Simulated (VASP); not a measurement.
# LiMg (R-3m) in VASP: further runs

Runs on LiMg. Level: PBEsol. Tasks: relaxation of cell and atoms.

All numbers are computed with VASP 6.6.1; they aren't measurements. Logs are shortened: lines on timing, memory, paths and dates and some standing lists are left out, and cuts for length are marked.

### Step 1. The cell of the first run

It takes space group R-3m (No. 166, trigonal). Conventional cell: a = 2.614 Å, b = 2.614 Å, c = 11.935 Å, α = 90.00°, β = 90.00°, γ = 120.00°. Within 3.3 Å of Li (site symmetry -3m) lie 6 Mg at 2.50 Å and 6 Li at 2.61 Å. Mg (site symmetry -3m) has 6 Li at 2.50 Å and 6 Mg at 2.61 Å within 3.3 Å.

### Step 2. Relaxation of cell and atoms, PBEsol, target pressure 60 GPa, at which the enthalpy is minimised

The input, INCAR:

```
SYSTEM = LiMg
PREC = Accurate
ENCUT = 600
EDIFF = 1E-7
ISMEAR = 0
SIGMA = 0.1
LREAL = .FALSE.
LASPH = .TRUE.
NELM = 80
ALGO = Fast
ISIF = 3
LWAVE = .FALSE.
LCHARG = .FALSE.
GGA = PS
IBRION = 2
NSW = 70
EDIFFG = -0.008
PSTRESS = 600.0
```

The input, KPOINTS:

```
Automatic mesh
0
G
  18 18 18
  0 0 0
```

The input, POSCAR:

```
LiMg
1.0
    1.3071252795      0.7546691320      3.9784087317
   -1.3071252795      0.7546691320      3.9784087317
    0.0000000000     -1.5093382640      3.9784087317
Li Mg
1 1
Direct
    0.0000000000      0.0000000000      0.0000000000
    0.5000000000      0.5000000000      0.5000000000
```

Potentials or basis: VASP PAW PBE potentials, release 64 (Li_sv, Mg).

On the command line:

```bash
> cat potpaw_PBE.64/Li_sv/POTCAR potpaw_PBE.64/Mg/POTCAR > POTCAR
> mpirun -np 1 vasp_std > vasp.out
```

OUTCAR:

```text
SYSTEM = LiMg
   PREC = Accurate
   ENCUT = 600
   EDIFF = 1E-7
   ISMEAR = 0
   LREAL = .FALSE.
   LASPH = .TRUE.
   NELM = 80
   ISIF = 3
   GGA = PS
   IBRION = 2
   NSW = 70
   EDIFFG = -0.008
   PSTRESS = 600.0

 ion  position               nearest neighbor table
   1  0.000  0.000  0.000-   2 2.50   2 2.50   2 2.50   2 2.50   2 2.50   2 2.50
   2  0.500  0.500  0.500-   1 2.50   1 2.50   1 2.50   1 2.50   1 2.50   1 2.50

  LATTYP: Found a trigonal (rhomboedric) cell.
 ALAT       =     4.2550955373
 COS(alpha) =     0.8112678912

  Lattice vectors:

 A1 = (   1.3071252795,   0.7546691320,   3.9784087317)
 A2 = (  -1.3071252795,   0.7546691320,   3.9784087317)
 A3 = (   0.0000000000,  -1.5093382640,   3.9784087317)

Analysis of symmetry for initial positions (statically):
=====================================================================
 Subroutine PRICEL returns:
 Original cell was already a primitive cell.

 Routine SETGRP: Setting up the symmetry group for a
 trigonal (rhombohedral) supercell.

 Subroutine GETGRP returns: Found 12 space group operations
 (whereof 12 operations were pure point group operations)
 out of a pool of 12 trial point group operations.

The static configuration has the point symmetry D_3d.

Analysis of symmetry for dynamics (positions and initial velocities):
=====================================================================
 Subroutine PRICEL returns:
 Original cell was already a primitive cell.

 Routine SETGRP: Setting up the symmetry group for a
 trigonal (rhombohedral) supercell.

 Subroutine GETGRP returns: Found 12 space group operations
 (whereof 12 operations were pure point group operations)
 out of a pool of 12 trial point group operations.

The dynamic configuration has the point symmetry D_3d.

 Subroutine INISYM returns: Found 12 space group operations
 (whereof 12 operations are pure point group operations),
 and found     1 'primitive' translations

----------------------------------------------------------------------------------------

                                     Primitive cell

  volume of cell :      23.5469

  direct lattice vectors                    reciprocal lattice vectors
     1.307125279  0.754669132  3.978408732     0.382518805  0.220847335  0.083785593
    -1.307125279  0.754669132  3.978408732    -0.382518805  0.220847335  0.083785593
     0.000000000 -1.509338264  3.978408732     0.000000000 -0.441694670  0.083785593

  length of vectors
     4.255095537  4.255095537  4.255095537     0.449571137  0.449571137  0.449571137

  position of ions in fractional coordinates (direct lattice)
     0.000000000  0.000000000  0.000000000
     0.500000000  0.500000000  0.500000000

  ion indices of the primitive-cell ions
   primitive index   ion index
                 1           1
                 2           2

----------------------------------------------------------------------------------------

 KPOINTS: Automatic mesh

Automatic generation of k-mesh.
 Grid dimensions read from file:
 generate k-points for:   18   18   18

 Generating k-lattice:

  Cartesian coordinates                     Fractional coordinates (reciprocal lattice)
     0.021251045  0.012269296  0.004654755     0.055555556  0.000000000 -0.000000000
    -0.021251045  0.012269296  0.004654755     0.000000000  0.055555556 -0.000000000
     0.000000000 -0.024538593  0.004654755    -0.000000000 -0.000000000  0.055555556

  Length of vectors
     0.024976174  0.024976174  0.024976174

  Shift w.r.t. Gamma in fractional coordinates (k-lattice)
     0.000000000  0.000000000  0.000000000

 Subroutine IBZKPT returns following result:
 ===========================================

 Found    580 irreducible k-points:

 Following reciprocal coordinates:
            Coordinates               Weight
  0.000000  0.000000  0.000000      1.000000
  0.055556  0.000000  0.000000      6.000000
  0.111111  0.000000  0.000000      6.000000
  0.166667 -0.000000  0.000000      6.000000
  0.222222  0.000000  0.000000      6.000000
  0.277778 -0.000000  0.000000      6.000000
[... 16 lines left out ...]
 -0.277778  0.055556  0.000000     12.000000
 -0.222222  0.055556  0.000000     12.000000
 [... further k-points ...]
   k-points           NKPTS =    580   k-points in BZ     NKDIM =    580   number of bands    NBANDS=      6
   number of dos      NEDOS =    301   number of ions     NIONS =      2
   total plane-waves  NPLWV =  46656
   dimension x,y,z NGX =    36 NGY =   36 NGZ =   36
   dimension x,y,z NGXF=    72 NGYF=   72 NGZF=   72
   ions per type =               1   1
   NGX,Y,Z   is equivalent  to a cutoff of  14.07, 14.07, 14.07 a.u.
   NGXF,Y,Z  is equivalent  to a cutoff of  28.13, 28.13, 28.13 a.u.
 SYSTEM =  LiMg
   PREC   = accura    normal or accurate (medium, high low for compatibility)
   ISTART =      0    job   : 0-new  1-cont  2-samecut
   ICHARG =      2    charge: 1-file 2-atom 10-const
   ISPIN  =      1    spin polarized calculation?
   LNONCOLLINEAR =      F non collinear calculations
   LSORBIT =      F    spin-orbit coupling
   LASPH  =      T    aspherical Exc in radial PAW
   ENCUT  =  600.0 eV  44.10 Ry    6.64 a.u.   8.50  8.50  8.50*2*pi/ulx,y,z
   NELM   =     80;   NELMIN=  2; NELMDL= -5     # of ELM steps
   EDIFF  = 0.1E-06   stopping-criterion for ELM
   LREAL  =      F    real-space projection
   EDIFFG = -.8E-02   stopping-criterion for IOM
   NSW    =     70    number of steps for IOM
   IBRION =      2    ionic relax: 0-MD 1-quasi-New 2-CG
   NFREE  =      1    steps in history (QN), initial steepest desc. (CG)
   ISIF   =      3    stress and relaxation
   ISYM   =      2    0-nonsym 1-usesym 2-fastsym
   POTIM  = 0.5000    time-step for ionic-motion
   TEBEG  =    0.0;   TEEND  =   0.0 temperature during run
   PSTRESS=  600.0 pullay stress
   NELECT =       5.0000    total number of electrons
   NUPDOWN=      -1.0000    fix difference up-down
   EMIN   =  10.00;   EMAX   =-10.00  energy-range for DOS
   EFERMI =   0.00;   METHOD = LEGACY
   ISMEAR =     0;   SIGMA  =   0.10  broadening in eV -4-tet -1-fermi 0-gaus
   EFERMI_NEDOS =   21; number of points for ismear=-14 and -15
   IALGO  =     68    algorithm
   IMIX   =      4    mixing-type and parameters
     AMIX     =   0.40;   BMIX     =  1.00
     AMIX_MAG =   1.60;   BMIX_MAG =  1.00
  volume/ion in A,a.u.               =      11.77        79.45
  Fermi-wavevector in a.u.,A,eV,Ry     =   0.976682  1.845662 12.978712  0.953908
  Thomas-Fermi vector in A             =   2.107320
   LORBIT       =      0    0 simple, 1 ext, 2 COOP (PROOUT), +10 PAW based schemes
   GGA     = PS    functional components
   LHFCALC =     F    Hartree Fock is set to
   AEXX    =    0.0000 exact exchange contribution
   IVDW    =     0    specifies the selected vdW correction
   LEPSILON=     F    determine dielectric tensor
   LRPA    =     F    only Hartree local field effects (RPA)
 conjugate gradient relaxation of ions
 non-spin polarized calculation
 RMM-DIIS sequential band-by-band and
 Gauss-broadening in eV      SIGMA  =   0.10
  energy-cutoff  :      600.00
  volume of cell :       23.55
 maximum number of plane-waves:       803
 NGX is ok and might be reduce to    36
   NGX = 17   NGY = 17   NGZ = 17

--------------------------------------- Ionic step        1  -------------------------------------------

 number of electron       4.9999998 magnetization

 Free energy of the ion-electron system (eV)
  ---------------------------------------------------
  ext. energy  EPLUGINS =         0.00000000
  ---------------------------------------------------
  free energy    TOTEN  =        -2.27088630 eV

  energy without entropy =       -2.26830418  energy(sigma->0) =       -2.26959524

 E-fermi :   4.6564     XC(G=0):  -9.8019

 val. band max:        4.6552128222   @ k =  -0.3333   0.3333   0.0556
 cond. band min:       4.6628028861   @ k =  -0.4444  -0.4444   0.1111
 fundamental gap:      0.0075900639
 Fermi energy:         4.6563736341

 k-point     1 :       0.0000    0.0000    0.0000
  band No.  band energies     occupation
      1     -40.3282      2.00000
      2      -2.7565      2.00000
      3       3.8749      2.00000
      4       7.6464      0.00000
      5      21.4978      0.00000
      6      21.8236      0.00000
[... 199 lines left out ...]
 k-point    24 :      -0.2222    0.0556    0.0000
  band No.  band energies     occupation
      1     -40.2882      2.00000
      2      -1.0884      2.00000
      3       5.3268      0.00000
      4       8.2482      0.00000
      5      12.7292      0.00000
      6      15.8127      0.00000

 [... further k-points ...]

------------------------ aborting loop because EDIFF is reached ----------------------------------------

  FORCE on cell =-STRESS in cart. coord.  units (eV):
  Direction    XX          YY          ZZ          XY          YZ          ZX
  --------------------------------------------------------------------------------------
  -------------------------------------------------------------------------------------
  Total        6.1208392      6.1208392      5.8031996      0.0000000     -0.0000000      0.0000000
  in kB      416.4732436    416.4732436    394.8604510      0.0000000     -0.0000000      0.0000000
  external PRESSURE =    -190.7310206 kB  Pullay stress =     600.0000000 kB
[... 97 lines left out ...]
  energy  without entropy=       -1.4969357236  energy(sigma->0) =       -1.49812492

  enthalpy is  TOTEN    =         6.3865186907 eV   P V=        7.8858328067

[... ionic steps 4 to 11 ...]

--------------------------------------- Ionic step       12  -------------------------------------------

 number of electron       5.0000001 magnetization

------------------------ aborting loop because EDIFF is reached ----------------------------------------
[... 71 lines left out ...]
--------------------------------------- Ionic step       14  -------------------------------------------

 number of electron       5.0000001 magnetization

 Free energy of the ion-electron system (eV)
  ---------------------------------------------------
  ext. energy  EPLUGINS =         0.00000000
  ---------------------------------------------------
  free energy    TOTEN  =        -1.42623019 eV

  energy without entropy =       -1.42361167  energy(sigma->0) =       -1.42492093

 E-fermi :   5.6283     XC(G=0): -10.2611

 val. band max:        5.6173566040   @ k =  -0.3889   0.3333   0.1111
 cond. band min:       5.6327439898   @ k =  -0.3889   0.1667   0.0000
 fundamental gap:      0.0153873857
 Fermi energy:         5.6282787305

 k-point     1 :       0.0000    0.0000    0.0000
  band No.  band energies     occupation
      1     -39.6112      2.00000
      2      -2.1487      2.00000
      3       5.7336      0.13653
      4       9.6053      0.00000
      5      22.3865      0.00000
      6      22.3865      0.00000
[... 199 lines left out ...]
 k-point    24 :      -0.2222    0.0556    0.0000
  band No.  band energies     occupation
      1     -39.5641      2.00000
      2      -0.5147      2.00000
      3       7.0394      0.00000
      4       9.8368      0.00000
      5      13.7233      0.00000
      6      17.0233      0.00000

 [... further k-points ...]

------------------------ aborting loop because EDIFF is reached ----------------------------------------

  FORCE on cell =-STRESS in cart. coord.  units (eV):
  Direction    XX          YY          ZZ          XY          YZ          ZX
  --------------------------------------------------------------------------------------
  -------------------------------------------------------------------------------------
  Total        7.7980633      7.7980633      7.8039300      0.0000000      0.0000000      0.0000000
  in kB      599.8465363    599.8465364    600.2978173      0.0000000      0.0000000      0.0000000
  external PRESSURE =      -0.0030367 kB  Pullay stress =     600.0000000 kB
[... 21 lines left out ...]
  energy  without entropy=       -1.4236116711  energy(sigma->0) =       -1.42492093

  enthalpy is  TOTEN    =         6.3738281664 eV   P V=        7.8000583539

 reached required accuracy - stopping structural energy minimisation
```

Run time: 57 min. Hardware: 1 thread of Intel Xeon 8259CL, shared host; peak memory 0.37 GiB.

Results:

* Free energy: -1.4262 eV
* Relaxed volume: 10.41 Å³/atom
* Relaxed cell: a = 3.898 Å, b = 3.898 Å, c = 3.898 Å, α = 38.72°, β = 38.72°, γ = 38.72°
* Space group after relaxing (to 0.1 Å): R-3m (No. 166)
* Energy change on relaxing (the run minimises the enthalpy): +422.3 meV/atom
* Ionic steps: 14
* Pressure after relaxing: 60.0 GPa
* Band gap on the k mesh: zero (an odd number of electrons rules out a gap without spin polarisation)

Step by step:
| step | energy change (eV) | largest force (eV/Å) | pressure (GPa) | volume (Å³) |
| --- | --- | --- | --- | --- |
| 1 | 0.0000 | 0.0000 | 40.93 | 23.55 |
| 2 | 1.6326 | 0.0000 | 81.74 | 19.09 |
| 3 | 0.7716 | 0.0000 | 59.86 | 21.06 |
| 4 | 0.7895 | 0.0000 | 60.31 | 21.01 |
| 5 | 0.7967 | 0.0000 | 60.26 | 20.97 |
| 6 | 0.8176 | 0.0000 | 60.27 | 20.90 |
| 7 | 0.8264 | 0.0000 | 60.29 | 20.88 |
| 8 | 0.8358 | 0.0000 | 60.31 | 20.85 |
| 9 | 0.8562 | 0.0000 | 60.38 | 20.80 |
| 10 | 0.9063 | 0.0000 | 60.68 | 20.67 |
| 11 | 0.8581 | 0.0000 | 60.38 | 20.79 |
| 12 | 0.8603 | 0.0000 | 60.39 | 20.79 |
| 13 | 0.8131 | 0.0000 | 59.20 | 20.91 |
| 14 | 0.8447 | 0.0000 | 60.00 | 20.83 |

Final structure:
```
Li Mg
1.0
     1.29218    0.74604    3.60098
    -1.29218    0.74604    3.60098
     0.00000   -1.49208    3.60098
Li Mg
1 1
Cartesian
  0.0000 -1.4921 3.6010
  0.0000 0.0000 5.4015
```

Levels at points of the mesh, in eV from the Fermi level:
| k point | band 1 | band 2 | band 3 | band 4 | band 5 | band 6 |
| --- | --- | --- | --- | --- | --- | --- |
| (0.00, 0.00, 0.00) | -45.24 | -7.78 | 0.11 | 3.98 | 16.76 | 16.76 |
| (0.50, 0.00, 0.00) | -45.15 | -2.20 | -0.94 | 3.42 | 7.10 | 10.05 |
| (0.50, 0.50, 0.00) | -45.15 | -2.19 | 1.13 | 1.42 | 4.43 | 11.45 |
| (0.50, 0.50, 0.50) | -45.24 | -6.93 | -3.55 | 11.97 | 14.62 | 15.89 |

Caveat: the cutoff is under 1.25 times the usual one of these potentials, so pressure, stress and relaxed cells hold a basis-set (Pulay) error; the cell is relaxed towards a set pressure, so the run minimises the enthalpy, not the energy; the PAW data sets were made with another functional, which shifts forces and pressure a little.

### Step 3. Relaxation of cell and atoms, PBEsol, target pressure 30 GPa, at which the enthalpy is minimised

This run uses another cell than the first one, of 13.86 Å³/atom.

The input, INCAR:

```
SYSTEM = LiMg
PREC     = Accurate       ! precision mode
ENCUT    = 600            ! plane-wave cutoff, eV
EDIFF    = 1E-6           ! SCF threshold, eV
ISMEAR   = 0              ! smearing method
SIGMA    = 0.1            ! smearing width, eV
LREAL    = .False.        ! projectors in reciprocal space
LASPH    = .True.         ! aspherical terms in the spheres
NELM     = 100            ! most SCF steps
ALGO     = Fast           ! electronic algorithm
ISIF     = 3              ! what is computed and relaxed
LWAVE    = .False.        ! write WAVECAR
LCHARG   = .False.        ! write CHGCAR
GGA      = PS             ! functional
IBRION   = 2              ! ionic algorithm
NSW      = 70             ! ionic steps
EDIFFG   = -0.008         ! ionic threshold
PSTRESS  = 300.0
```

The input, KPOINTS:

```
regular mesh
0
Gamma
  18 18 18
  0 0 0
```

The input, POSCAR:

```
LiMg
1.0
    1.3680305418      0.7898328015      4.2759587869
   -1.3680305418      0.7898328015      4.2759587869
    0.0000000000     -1.5796656031      4.2759587869
Li Mg
1 1
Direct
    0.0000000000      0.0000000000      0.0000000000
    0.5000000000      0.5000000000      0.5000000000
```

Potentials or basis: VASP PAW PBE potentials, release 64 (Li_sv, Mg).

On the command line:

```bash
> cat potpaw_PBE.64/Li_sv/POTCAR potpaw_PBE.64/Mg/POTCAR > POTCAR
> mpirun -np 1 vasp_std > vasp.out
```

Run time: 21 min. Hardware: 1 thread of Intel Xeon 8259CL, shared host; peak memory 0.36 GiB.

Results (log left out):

```yaml
Free_energy: -2.7181 eV
Relaxed_volume: 12.78 Å³/atom
Relaxed_cell: a = 4.370 Å, b = 4.370 Å, c = 4.370 Å, α = 35.82°, β = 35.82°, γ = 35.82°
Space_group_after_relaxing_to_0.1_Å: R-3m (No. 166)
Energy_change_on_relaxing_the_run_minimises_the_enthalpy: +172.7 meV/atom
Ionic_steps: 6
Pressure_after_relaxing: 30.0 GPa
Band_gap_on_the_k_mesh: zero (an odd number of electrons rules out a gap without spin polarisation)
```

The path:
| step | energy change (eV) | largest force (eV/Å) | pressure (GPa) | volume (Å³) |
| --- | --- | --- | --- | --- |
| 1 | 0.0000 | 0.0000 | 21.83 | 27.72 |
| 2 | 0.4620 | 0.0000 | 33.11 | 24.98 |
| 3 | 0.3386 | 0.0000 | 30.12 | 25.61 |
| 4 | 0.3405 | 0.0000 | 30.08 | 25.59 |
| 5 | 0.3447 | 0.0000 | 30.05 | 25.56 |
| 6 | 0.3454 | 0.0000 | 30.04 | 25.56 |

Final structure:
```cif
data_structure
_symmetry_space_group_name_H-M 'P 1'
_symmetry_Int_Tables_number 1
_cell_length_a 4.3701
_cell_length_b 4.3701
_cell_length_c 4.3701
_cell_angle_alpha 35.817
_cell_angle_beta 35.817
_cell_angle_gamma 35.817
_cell_volume 25.56
loop_
_atom_site_label
_atom_site_type_symbol
_atom_site_fract_x
_atom_site_fract_y
_atom_site_fract_z
_atom_site_occupancy
Li1 Li 0.00000 0.00000 0.00000 1
Mg1 Mg 0.50000 0.50000 0.50000 1
```

Levels at points of the mesh, in eV from the Fermi level:
```csv
k point,band 1,band 2,band 3,band 4,band 5,band 6
"(0.00, 0.00, 0.00)",-45.03,-7.17,-0.73,2.78,16.11,16.11
"(0.50, 0.00, 0.00)",-44.97,-1.48,-0.82,3.13,5.75,8.49
"(0.50, 0.50, 0.00)",-44.98,-1.59,1.04,1.08,4.07,10.26
"(0.50, 0.50, 0.50)",-45.03,-6.51,-3.50,9.06,12.24,14.54
```

Caveat: the cutoff is under 1.25 times the usual one of these potentials, so pressure, stress and relaxed cells hold a basis-set (Pulay) error; the cell is relaxed towards a set pressure, so the run minimises the enthalpy, not the energy; the PAW data sets were made with another functional, which shifts forces and pressure a little.

(Continued in part 2 of 2.)
